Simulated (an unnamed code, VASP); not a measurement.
# Cross-check of Te2Pd (Merenskyite) between VASP and the unnamed code

Wanted: the spread between two codes on one cell, functional and k mesh. The structure shown comes from an earlier run, which isn't shown and may have moved the atoms alone.

Main program and level: unnamed code; plane waves, with VASP 6.6.1 beside it; LDA.

## Step 1: The starting structure

Symmetry: P-3m1, No. 164, trigonal system. Conventional cell: a = 4.008 Å, b = 4.008 Å, c = 5.044 Å, α = 90.00°, β = 90.00°, γ = 120.00°. Nearest to Te lie 3 Pd at 2.68 Å. Nearest to Pd lie 6 Te at 2.68 Å. Farther neighbours and most contacts between anions are not listed.

## Step 2: unnamed code: elastic constants, LDA

The unnamed code runs on its PAW soft_1 files.

Elastic constants are differences of stresses under small strains, so they test the stress and the mesh.

File input.yaml:

```yaml
crystal:
  lattice:
    - [4.0082766765, 0.0, 0.0]
    - [-2.0041383383, 3.4712694273, 0.0]
    - [0.0, 0.0, 5.0435186294]
  atoms:
    - { symbol: Te, position: [0.3333333333, 0.6666666667, 0.2676460218] }
    - { symbol: Te, position: [0.6666666667, 0.3333333333, 0.7323539782] }
    - { symbol: Pd, position: [0.0, 0.0, 0.0] }
kpoints:
  mp_grid: { grid: [15, 15, 10] }
hamiltonian:
  xc: lda
  pseudopotentials: { kind: paw, paw: { folder: soft_1 }, xc_functional: pbe }
scf:
  occupations: { method: fermi_dirac, width: 0.15 }
output:
  forces: true
  stress: true
  eigenvalues: true
elastic:
  mode: relaxed_ion
  amplitude: 0.01
  stencil: two_point
```

The run is started by

```sh
$ dft run input.yaml --threads 8 --pin off --max-ram 15360MiB --backend cpu --events-out ev --progress --plain --runs-dir out
```

Numbers of over 12 decimals in the logs are rounded to 6 here.

The program printed:

```text
band count auto-derived: 32 (N_el = 50.0; filled up to band 25; 30 by the electrons, moments and atoms)
Engine: dft, x86_64-unknown-linux-gnu
Pseudopotentials: kind: paw
Pseudopotential: Te, paw, valence charge 16, recommended cutoff 420 eV (normal), soft_1/Te.paw
Pseudopotential: Pd, paw, valence charge 18, recommended cutoff 420 eV (normal), soft_1/Pd.paw
Functional definition: SPW92
  exchange = slater_x
  correlation = pw_c
Crystal: 3 atoms, lattice volume = 70.175 Å³
Basis set: ecut = 420 eV, 1397 PW (Γ)
Bands: 32, of which v1, the nominal top of the filled ones, is band 25 counted from 1 (24 counted from 0)
Symmetry: 12 space group operations
Space group: P-3m1 (ITA 164), of the structure as read, at distance tolerance 4.1e-5 Å
k-points: 238 of 2250
Non-local potential: Te, projectors of the file, l = 0: 2, l = 1: 2, l = 2: 2, l = 3: 1
Non-local potential: Pd, projectors of the file, l = 0: 2, l = 1: 2, l = 2: 2, l = 3: 1
PAW form: soft (Blöchl's): semilocal exchange-correlation on the pseudo side does not see the compensation charge
PAW frozen core: Te, regenerated for the run's functional, and the local potential with it (the file was generated under x = pbe(κ = 0.804, μ = 0.219515), c = pbe(β = 0.066725))
PAW frozen core: Pd, regenerated for the run's functional, and the local potential with it (the file was generated under x = pbe(κ = 0.804, μ = 0.219515), c = pbe(β = 0.066725))
PAW one-centre angular grid: Te, 590 points (default); XC on 64 Gauss nodes
PAW one-centre angular grid: Pd, 590 points (default); XC on 64 Gauss nodes
Initial density: superposition of atomic densities (chi_scale 0.1, normalization cell, long waves kept (reshape's long-wave potential 0.00 eV rms))
Initial wavefunctions: pseudopotential atomic-orbital guess
Functional: x = slater, c = lda
SCF iter   1: F=—  HF=-20504.674699 eV  |F-HF|=—  |Δ(HF+E_count)|=         —  Δρ=1.71e-1  dr2=3.19e1  ethr=3.10e-3  ⟨swp⟩=9.8  Hψ=39933  notcnv=0
preconditioner: auto → Kerker (q_TF=auto, 2.578 Å⁻¹)  [metal: Δε(μ)=0.063 eV  Ē_g=9.708 eV  σ=0.150 eV  W_gap=0.10  n_scr=22 (ndim 8)  ℏωp=20.8 eV  f_vac=0.003  D(μ)=0.54/eV (n_scr^D=0)]
SCF iter   2: F=—  HF=-20501.324439 eV  |F-HF|=—  |Δ(HF+E_count)|=    3.35e0  Δρ=7.20e-2  dr2=6.74e0  ethr=3.10e-3  ⟨swp⟩=3.0  Hψ=19833  notcnv=0  defer=30
SCF iter   3: F=—  HF=-20500.424239 eV  |F-HF|=—  |Δ(HF+E_count)|=   9.00e-1  Δρ=1.43e-2  dr2=2.95e-1  ethr=3.10e-3  ⟨swp⟩=2.7  Hψ=12711  notcnv=0  defer=91
SCF iter   4: F=—  HF=-20500.363465 eV  |F-HF|=—  |Δ(HF+E_count)|=   6.08e-2  Δρ=2.60e-3  dr2=1.25e-2  ethr=5.91e-4  ⟨swp⟩=2.0  Hψ=9377  notcnv=0  defer=114
SCF iter   5: F=—  HF=-20500.361586 eV  |F-HF|=—  |Δ(HF+E_count)|=   1.88e-3  Δρ=7.65e-4  dr2=8.82e-4  ethr=2.50e-5  ⟨swp⟩=2.2  Hψ=10157  notcnv=0  defer=115
SCF iter   6: F=—  HF=-20500.361386 eV  |F-HF|=—  |Δ(HF+E_count)|=   2.00e-4  Δρ=2.95e-4  dr2=1.06e-4  ethr=1.76e-6  ⟨swp⟩=2.9  Hψ=15254  notcnv=0  defer=115
SCF iter   7: F=—  HF=-20500.361357 eV  |F-HF|=—  |Δ(HF+E_count)|=   2.93e-5  Δρ=8.89e-5  dr2=1.00e-5  ethr=2.12e-7  ⟨swp⟩=2.1  Hψ=12332  notcnv=0  defer=115
SCF iter   8: F=—  HF=-20500.361355 eV  |F-HF|=—  |Δ(HF+E_count)|=   2.41e-6  Δρ=3.54e-5  dr2=1.23e-6  ethr=2.01e-8  ⟨swp⟩=2.4  Hψ=11820  notcnv=0  defer=115
SCF iter   9: F=—  HF=-20500.361355 eV  |F-HF|=—  |Δ(HF+E_count)|=   4.42e-7  Δρ=9.36e-6  dr2=1.06e-7  ethr=2.46e-9  ⟨swp⟩=2.6  Hψ=12849  notcnv=0  defer=116
SCF iter  10: F=—  HF=-20500.361355 eV  |F-HF|=—  |Δ(HF+E_count)|=   1.77e-8  Δρ=2.86e-6  dr2=7.26e-9  ethr=2.11e-10  ⟨swp⟩=2.5  Hψ=10348  notcnv=0  defer=116
[...]
SCF 1 converged in 15 iterations: F = -20500.361355 eV  dr2 = 4.05e-14
  greatest PAW one-centre occupation: 0.999 electrons in one spin orbital (limit 2), on the Te atom at site 1 (counted from 0), in its partial waves of l = 2
Crystal: 3 atoms, lattice volume = 69.473 Å³
Symmetry: 4 space group operations
k-points: 608 of 2250
Initial density: handed on by an earlier stage of this run
[...]
SCF 31 converged in 10 iterations: F = -20500.360473 eV  dr2 = 1.65e-14
relax step   3: F+E_penalty+E_count = -20500.36047296 eV  Δ(F+E_penalty+E_count) = +6.220e-5 eV  max|allowed force component| = 2.464e-2 eV/Å  Δτ_max = 0.0033 Å  (10 SCF iters, rejected (line search))
[...]
preconditioner: auto → Kerker (q_TF=auto, 2.578 Å⁻¹)  [metal: Δε(μ)=0.004 eV  Ē_g=10.225 eV  σ=0.150 eV  W_gap=0.01  n_scr=22 (ndim 8)  ℏωp=20.8 eV  f_vac=0.006  D(μ)=1.39/eV (n_scr^D=8)]
[...]
SCF 32 converged in 10 iterations: F = -20500.360539 eV  dr2 = 6.89e-15
relax step   4: F+E_penalty+E_count = -20500.36053945 eV  Δ(F+E_penalty+E_count) = -4.283e-6 eV  max|allowed force component| = 3.114e-5 eV/Å  Δτ_max = 0.0008 Å  (10 SCF iters, accepted)
[...]
SCF iter   1: F=—  HF=-20500.360539 eV  |F-HF|=—  |Δ(HF+E_count)|=         —  Δρ=3.08e-9  dr2=6.88e-15  ethr=1.00e-12  ⟨swp⟩=2.7  Hψ=96777  notcnv=0
iter 2 did not close the SCF: its close was put off for the readings that it lacked (scf_convergence_deferred on its scf_iter line)
SCF iter   2: F=-20500.360539 eV  HF=-20500.360539 eV  |F-HF|=0.00e0  |Δ(HF+E_count)|=  7.28e-12  Δρ=1.95e-9  dr2=2.79e-15  ethr=2.00e-16 (applied; sched 1.00e-12)  ⟨swp⟩=3.2  Hψ=39581  notcnv=0
iter 3 did not close the SCF: its close was put off for the readings that it lacked (scf_convergence_deferred on its scf_iter line)
SCF iter   3: F=-20500.360539 eV  HF=-20500.360539 eV  |F-HF|=7.28e-12  |Δ(HF+E_count)|=    0.00e0  Δρ=5.81e-10  dr2=3.11e-16  ethr=2.00e-16 (applied; sched 1.00e-12)  ⟨swp⟩=1.0  Hψ=19470  notcnv=0
iter 4 did not close the SCF: its close was put off for the readings that it lacked (scf_convergence_deferred on its scf_iter line)
SCF iter   4: F=-20500.360539 eV  HF=-20500.360539 eV  |F-HF|=3.64e-12  |Δ(HF+E_count)|=    0.00e0  Δρ=2.67e-10  dr2=5.22e-17  ethr=2.00e-16 (applied; sched 1.00e-12)  ⟨swp⟩=1.0  Hψ=19467  notcnv=0
iter 5 did not close the SCF: its close was put off for the readings that it lacked (scf_convergence_deferred on its scf_iter line)
SCF iter   5: F=-20500.360539 eV  HF=-20500.360539 eV  |F-HF|=0.00e0  |Δ(HF+E_count)|=  7.28e-12  Δρ=8.61e-11  dr2=1.06e-17  ethr=2.00e-16 (applied; sched 1.00e-12)  ⟨swp⟩=1.0  Hψ=19480  notcnv=0
SCF iter   6: F=-20500.360539 eV  HF=-20500.360539 eV  |F-HF|=0.00e0  |Δ(HF+E_count)|=    0.00e0  Δρ=3.09e-11  dr2=1.40e-18  ethr=1.00e-12  ⟨swp⟩=1.5  Hψ=41772  notcnv=0
SCF 33 converged in 6 iterations: F = -20500.360539 eV  dr2 = 1.40e-18
SCF converged after 15 iterations
Free energy (F): -20500.361355 eV
Harris-Foulkes:  -20500.361355 eV  (|F-HF|=2.18e-11)
Internal energy: -20500.258162 eV  (E = F + TS)
E sigma→0 (E₀):  -20500.309758 eV
Entropy (-TS):   -0.103193 eV (-34.398 meV/atom)
Fermi energy:    13.240866 eV
--- Per-component energies (eV) ---
  E_band       = -667.113503
  E_kinetic    = 798.244705
  E_local      = -5426.928052  (includes V_loc(G=0)·N_el)
  E_nonlocal   = 517.450283
  E_hartree    = 2524.841166
  E_xc         = -384.385175
  E_vxc        = -383.468629  (∫ρ·V_xc dr)
  E_paw        = -12718.689297  (= ΣΔE_a)
  E_vpaw       = -1222.094474  (= ΣTr[D̂ρ^β])
  E_aug_tail   = 0.000333  (compensation charges beyond the density's cutoff)
  E_ewald      = -5812.830145
  E_core_change = 2.038019  (= ΣΔE_core)
  E_smearing   = -0.103193  (= −TS)
  E_closure    = 0.000000  (closes the sum)
  Σ components = -20500.361355   (vs F -20500.361355, Δ=0.00e0)
--- Forces (eV/Å), atoms counted from 1 ---
  atom   1  Te    -0.00000000     0.00000000    -0.00000679
  atom   2  Te     0.00000000    -0.00000000     0.00000679
  atom   3  Pd    -0.00000000     0.00000000     0.00000000
  max |Σ_I F_I| component: 1.69e-21 eV/Å
--- Stress (GPa, compression-positive) ---
        0.004307       0.000000      -0.000000
        0.000000       0.004307       0.000000
       -0.000000       0.000000      -0.007815
  P = ⅓ Tr σ = 0.0003 GPa (0.003 kbar)
--- Band table (eV; the first three rows and the last of 238) ---
  k-point 0: bands = [... 21 lower, 10.8563, 13.2017, 13.2017, 13.8922, 13.8922, 15.2314, 16.2406, 18.5179, ... 3 higher]
  k-point 1: bands = [... 21 lower, 10.8693, 13.0302, 13.0302, 14.0939, 14.0939, 14.9740, 16.3115, 18.7055, ... 3 higher]
  k-point 2: bands = [... 21 lower, 10.9115, 12.7434, 12.7434, 14.3294, 14.4682, 14.4682, 16.5826, 19.0840, ... 3 higher]
  k-point 237: bands = [... 21 lower, 9.5212, 9.9973, 10.6114, 10.6114, 15.9572, 15.9572, 20.5463, 20.6247, ... 3 higher]
--- Elastic constants: 3 strain directions × 2 members + reference (group order 12) ---
  dense FFT box of the reference and of every strained cell: 30×30×36
  strains applied: 11, 33, 23; error gains: componentwise 1.00 (the most a stress slope's error grows in a printed constant), spectral 1.41 (1 for all six strains in a standard setting)
  C = ∂σ_k/∂η_j (tension-positive GPa; Voigt order 11 22 33 23 13 12):
       137.985     57.949     53.920    -16.267      0.000     -0.000
        57.949    137.985     53.920     16.267     -0.000     -0.000
        53.972     53.972     90.421     -0.000     -0.000     -0.000
       -16.328     16.328     -0.000     38.006      0.000     -0.000
         0.000     -0.000      0.000     -0.000     38.006    -16.328
        -0.000      0.000      0.000     -0.000    -16.267     40.018
  reference stress σ⁰ (GPa):     -0.004     -0.004      0.008     -0.000      0.000     -0.000
  C* (energy form; C + prestress term) asymmetry max|C*_kj − C*_jk| = 6.423e-2 GPa — a small one proves nothing (zero by symmetry where the batch's group is 432, −43m or m−3m); a large one is finite-difference/SCF noise where every solve meets its electron count
  moduli (Voigt/Reuss/Hill, GPa): K = 77.56/73.89/75.73   G = 36.58/30.59/33.59   E = 87.78   ν = 0.307
  mechanically stable: yes (min eigenvalue of sym C = 22.68 GPa)
  strain η (Voigt 11):  stress-route row diagonal C_11 = 137.99 GPa, energy-path curvature d²(F+E_count+ΔE)/dδ²/Ω₀ = 137.98 GPa
         δ    σ_11 (GPa)             F (eV)   n_scf  n_hpsi   n_pw
    -1.000e-2      -1.4124      -20500.3582731       6  246163   1397   relax 6 steps, max|allowed force component| 1.15e-6 eV/Å
     1.000e-2       1.3473      -20500.3583964       6  245725   1416   relax 4 steps, max|allowed force component| 4.73e-6 eV/Å
  strain η (Voigt 33):  stress-route row diagonal C_33 = 90.42 GPa, energy-path curvature d²(F+E_count+ΔE)/dδ²/Ω₀ = 90.43 GPa
         δ    σ_33 (GPa)             F (eV)   n_scf  n_hpsi   n_pw
    -1.000e-2      -0.9402      -20500.3593464       6   95897   1385   relax 4 steps, max|allowed force component| 2.40e-6 eV/Å
     1.000e-2       0.8682      -20500.3594078       6   95880   1410   relax 3 steps, max|allowed force component| 4.30e-5 eV/Å
  strain η (Voigt 23):  stress-route row diagonal C_44 = 38.01 GPa, energy-path curvature d²(F+E_count+ΔE)/dδ²/Ω₀ = 38.03 GPa
         δ    σ_23 (GPa)             F (eV)   n_scf  n_hpsi   n_pw
    -1.000e-2      -0.3897      -20500.3605103       6  245873   1397   relax 5 steps, max|allowed force component| 6.04e-6 eV/Å
     1.000e-2       0.3704      -20500.3605394       6  246275   1397   relax 4 steps, max|allowed force component| 3.11e-5 eV/Å
```

It took 2.8 min on 8 threads of Intel Xeon at 2.60GHz (Ice Lake), shared host; peak memory 1.4 GiB.

(Continued in part 2 of 2.)

[Lines on the potential files, build, host, timing and source positions are cut from VASP's logs without a mark.]

[Logs are printed without paths, hosts, clocks, repeated set-up lines and the standing remarks that a program may print on its own settings, such as how far it seeks lower states.]

[Hosts, paths, dates, database ids (printed as entryN), source tags and the programs' standing remarks are cut or masked in the printed files.]

[VASP runs that did not converge can be left out without a line of their own.]
